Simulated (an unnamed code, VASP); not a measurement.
# Cross-check of PbSe (Clausthalite) between VASP and the unnamed code, part 2 of 2

Aim: how closely do two programs agree when they are given the same cell, functional and k mesh? The structure shown is the end of the unnamed-code relaxation below.

VASP 6.6.1 and the unnamed code.

So far: Set-up; the unnamed code: relaxation, HSE06.

### Step 3. VASP: single point, HSE06

Level of this step: HSE06; plane waves and PAW (Pb_d, Se) (VASP).

The same cell, functional, mesh and smearing now go to VASP, with its own data sets.

Lines of VASP's logs that name or quote its potential files are left out.

The run reads the wave functions of an earlier VASP run, which isn't shown here.

File INCAR:

```
SYSTEM = PbSe
PREC = Accurate
ENCUT = 400
EDIFF = 1E-06
NELM = 100
ISMEAR = 0
SIGMA = 0.01
LREAL = .FALSE.
ALGO = Normal
LHFCALC = .TRUE.
AEXX = 0.25
GGA = PE
HFSCREEN = 0.208
LASPH = .TRUE.
NBANDS = 16
PRECFOCK = Fast
LORBIT = 11
LWAVE = .FALSE.
LCHARG = .FALSE.
KPAR = 16
ISIF = 2
```

File POSCAR:

```
PbSe
1.0
    0.0000000000      3.0851834108      3.0851834108
    3.0851834108      0.0000000000      3.0851834108
    3.0851834108      3.0851834108      0.0000000000
Pb Se
1 1
Direct
    0.0000000000      0.0000000000      0.0000000000
    0.5000000000      0.5000000000      0.5000000000
```

File KPOINTS:

```
Automatic mesh
0
Gamma
6 6 6
0 0 0
```

Potentials, in the order of the species: Pb_d and Se (PBE family, release 64).

Command:

```bash
$ mpirun -np 16 vasp_std
```

Numbers of over 12 decimals in the logs are rounded to 6 here.

Output:

```text
[banner, memory and clock lines left out]
running   16 mpi-ranks, on    1 nodes
 distrk:  each k-point on    1 cores,   16 groups
 distr:  one band on    1 cores,    1 groups

 POSCAR found type information on POSCAR PbSe
 POSCAR found :  2 types and       2 ions
|                                                                             |
|           W    W    AA    RRRRR   N    N  II  N    N   GGGG   !!!           |
|           W    W   A  A   R    R  NN   N  II  NN   N  G    G  !!!           |
|           W    W  A    A  R    R  N N  N  II  N N  N  G       !!!           |
|           W WW W  AAAAAA  RRRRR   N  N N  II  N  N N  G  GGG   !            |
|           WW  WW  A    A  R   R   N   NN  II  N   NN  G    G                |
|           W    W  A    A  R    R  N    N  II  N    N   GGGG   !!!           |
|                                                                             |
|     For optimal performance we recommend to set                             |
|       NCORE = 2 up to number-of-cores-per-socket                            |
|     NCORE specifies how many cores store one orbital (NPAR=cpu/NCORE).      |
|     This setting can greatly improve the performance of VASP for DFT.       |
|     The default, NCORE=1 might be grossly inefficient on modern             |
|     multi-core architectures or massively parallel machines. Do your        |
|     Unfortunately you need to use the default for GW and RPA                |
|     calculations (for HF NCORE is supported but not extensively tested      |
|     yet).                                                                   |
|                                                                             |

 LDA part: xc-table for (Slater+PW92), standard interpolation
 found WAVECAR, reading the header
 POSCAR, INCAR and KPOINTS ok, starting setup
 FFT: planning ... GRIDC
 FFT: planning ... GRID_SOFT
 FFT: planning ... GRID
 reading WAVECAR
 the WAVECAR file was read successfully
 initial charge from wavefunction
 entering main loop
       N       E                     dE             d eps       ncg     rms          rms(c)
DAV:   1    -0.973595528763E+01   -0.97360E+01   -0.51025E-01   552   0.819E+00    0.146E+00
DAV:   2    -0.974049912129E+01   -0.45438E-02   -0.27856E-02   552   0.103E+00    0.938E-01
DAV:   3    -0.973879310230E+01    0.17060E-02   -0.26072E-03   792   0.523E-01    0.552E-01
DAV:   4    -0.973844418850E+01    0.34891E-03   -0.68990E-04   656   0.247E-01    0.311E-01
DAV:   5    -0.973835411095E+01    0.90078E-04   -0.10594E-04   696   0.112E-01    0.170E-01
DAV:   6    -0.973831665913E+01    0.37452E-04   -0.18834E-05   632   0.505E-02    0.894E-02
DAV:   7    -0.973830464149E+01    0.12018E-04   -0.83294E-06   624   0.250E-02    0.452E-02
DAV:   8    -0.973830126431E+01    0.33772E-05   -0.24382E-06   600   0.122E-02    0.225E-02
DAV:   9    -0.973830067363E+01    0.59068E-06   -0.76551E-07   328   0.705E-03
   1 F= -.97383007E+01 E0= -.97383007E+01  d E =-.290722E-85
```

OUTCAR, selected parts (step 3):

```text
ion  position               nearest neighbor table
   1  0.000  0.000  0.000-   2 3.09   2 3.09   2 3.09   2 3.09   2 3.09   2 3.09
   2  0.500  0.500  0.500-   1 3.09   1 3.09   1 3.09   1 3.09   1 3.09   1 3.09

  LATTYP: Found a face centered cubic cell.
 ALAT       =     6.1703668216

 Subroutine GETGRP returns: Found 48 space group operations
 (whereof 48 operations were pure point group operations)

The static configuration has the point symmetry O_h .

 Found     16 irreducible k-points:

   k-points           NKPTS =     16   k-points in BZ     NKDIM =    216   number of bands    NBANDS=     16

   dimension x,y,z NGX =    28 NGY =   28 NGZ =   28
   dimension x,y,z NGXF=    56 NGYF=   56 NGZF=   56

   ENCUT  =  400.0 eV  29.40 Ry    5.42 a.u.   7.12  7.12  7.12*2*pi/ulx,y,z

   NELECT =      20.0000    total number of electrons

 k-points in reciprocal lattice and weights: Automatic mesh
   0.00000000  0.00000000  0.00000000       0.005
   0.16666667  0.00000000  0.00000000       0.037
   0.33333333  0.00000000  0.00000000       0.037
   0.50000000  0.00000000  0.00000000       0.019
   0.16666667  0.16666667  0.00000000       0.028
   0.33333333  0.16666667  0.00000000       0.111
   0.50000000  0.16666667  0.00000000       0.111
  -0.33333333  0.16666667  0.00000000       0.111
  -0.16666667  0.16666667  0.00000000       0.056
[...]
-0.33333333  0.33333333  0.16666667       0.111
  -0.33333333  0.50000000  0.16666667       0.056

  exchange ACFDT corr.  =         0.00000000  see jH, gK, PRB 81, 115126

 average (electrostatic) potential at core
       1 -86.8782       2 -49.3720

 E-fermi :   4.6056

 k-point     1 :       0.0000    0.0000    0.0000
  band No.  band energies     occupation
    ...
      6     -10.3329      2.00000
      7      -2.2044      2.00000
      8       2.4076      2.00000
      9       2.4076      2.00000
     10       2.4076      2.00000
     11       9.9153      0.00000
     12       9.9153      0.00000
     13       9.9153      0.00000
     14      11.6928      0.00000
     15      11.6928      0.00000
    ...

 k-point     2 :       0.1667    0.0000    0.0000
  band No.  band energies     occupation
    ...
      6     -10.1140      2.00000
      7      -2.9522      2.00000
      8       2.4830      2.00000
      9       2.4830      2.00000
     10       2.9408      2.00000
     11       8.2122      0.00000
     12       8.7779      0.00000
     13       8.7779      0.00000
     14      11.4919      0.00000
     15      12.3004      0.00000
    ...

 k-point     3 :       0.3333    0.0000    0.0000
  band No.  band energies     occupation
    ...
      6      -9.5748      2.00000
      7      -4.2908      2.00000
      8       2.6800      2.00000
      9       2.6800      2.00000
     10       3.8231      2.00000
     11       6.2883      0.00000
     12       7.3129      0.00000
     13       7.3129      0.00000
     14      12.2877      0.00000
     15      13.8264      0.00000
    ...

  Total       -0.0370422     -0.0370422     -0.0370422      0.0000000      0.0000000     -0.0000000
  in kB       -1.0104947     -1.0104947     -1.0104947      0.0000000      0.0000000     -0.0000000
  external PRESSURE =      -1.0104947 kB  Pullay stress =       0.0000000 kB

  energy-cutoff  :      400.00
  volume of cell :       58.73
      direct lattice vectors                 reciprocal lattice vectors
     0.000000000  3.085183411  3.085183411    -0.162064919  0.162064919  0.162064919
     3.085183411  0.000000000  3.085183411     0.162064919 -0.162064919  0.162064919
     3.085183411  3.085183411  0.000000000     0.162064919  0.162064919 -0.162064919

 POSITION                                       TOTAL-FORCE (eV/Angst)
 -----------------------------------------------------------------------------------
      0.00000      0.00000      0.00000        -0.000000     -0.000000     -0.000000
      3.08518      3.08518      3.08518         0.000000      0.000000      0.000000
 -----------------------------------------------------------------------------------
    total drift:                               -0.000000     -0.000000     -0.000000

  FREE ENERGIE OF THE ION-ELECTRON SYSTEM (eV)
  ---------------------------------------------------
  free  energy   TOTEN  =        -9.7383006736 eV

  energy  without entropy=       -9.7383006736  energy(sigma->0) =       -9.73830067

 total charge
# of ion       s       p       d       tot
------------------------------------------
    1        1.512   0.482   9.844  11.838
    2        1.474   2.382   0.015   3.871
--------------------------------------------------
tot          2.986   2.864   9.858  15.709

[... 3 further parts left out ...]
```

The run ends at a pressure of -0.10 GPa.

### Step 4. Comparison

Known differences besides the potentials themselves: exact exchange at q = 0 is treated differently, which shows on coarse meshes; VASP keeps PBE cores, the unnamed code makes them for the functional; the data sets hold 30 valence electrons in the unnamed code (on its default PAW (the set named soft_2) files) and 20 in VASP; the cutoff is 420 eV in the unnamed code and 400 eV in VASP; the unnamed code's pressure holds a Pulay correction, VASP's none; VASP takes a coarser grid for exact exchange (PRECFOCK = Fast). Total energies have different zeros and are not compared.

Compared:

```csv
quantity,unnamed code,VASP,difference
pressure (GPa),0.00,-0.10,+0.10
gap on the k mesh (eV),0.777,0.791,-0.013
```

A gap on the mesh is an upper bound, since the band edges may lie between its points; neither run holds spin-orbit coupling, which can move the band edges of a compound of Pb.

### Step 5. What came out

```json
{
  "difference in gap on the k mesh (single point, HSE06)": "-0.013 eV"
}
```

What this shows: The difference in gap on the k mesh is -0.013 eV (single point, HSE06), within the 0.08 eV picked in this series as the mark of a large difference. The data sets hold unlike numbers of valence electrons (30 in the unnamed code and 20 in VASP), so part of the differences may come from the potentials. 1 further pair of this series is not shown here. How closely two codes agree says nothing of how well the functional describes the real material.

[Lines on the potential files, build, host, timing and source positions are cut from VASP's logs without a mark.]

[Logs are printed without paths, hosts, clocks, repeated set-up lines and the standing remarks that a program may print on its own settings, such as how far it seeks lower states.]

[Hosts, paths, dates, database ids (printed as entryN), source tags and the programs' standing remarks are cut or masked in the printed files.]

[VASP runs that did not converge can be left out without a line of their own.]
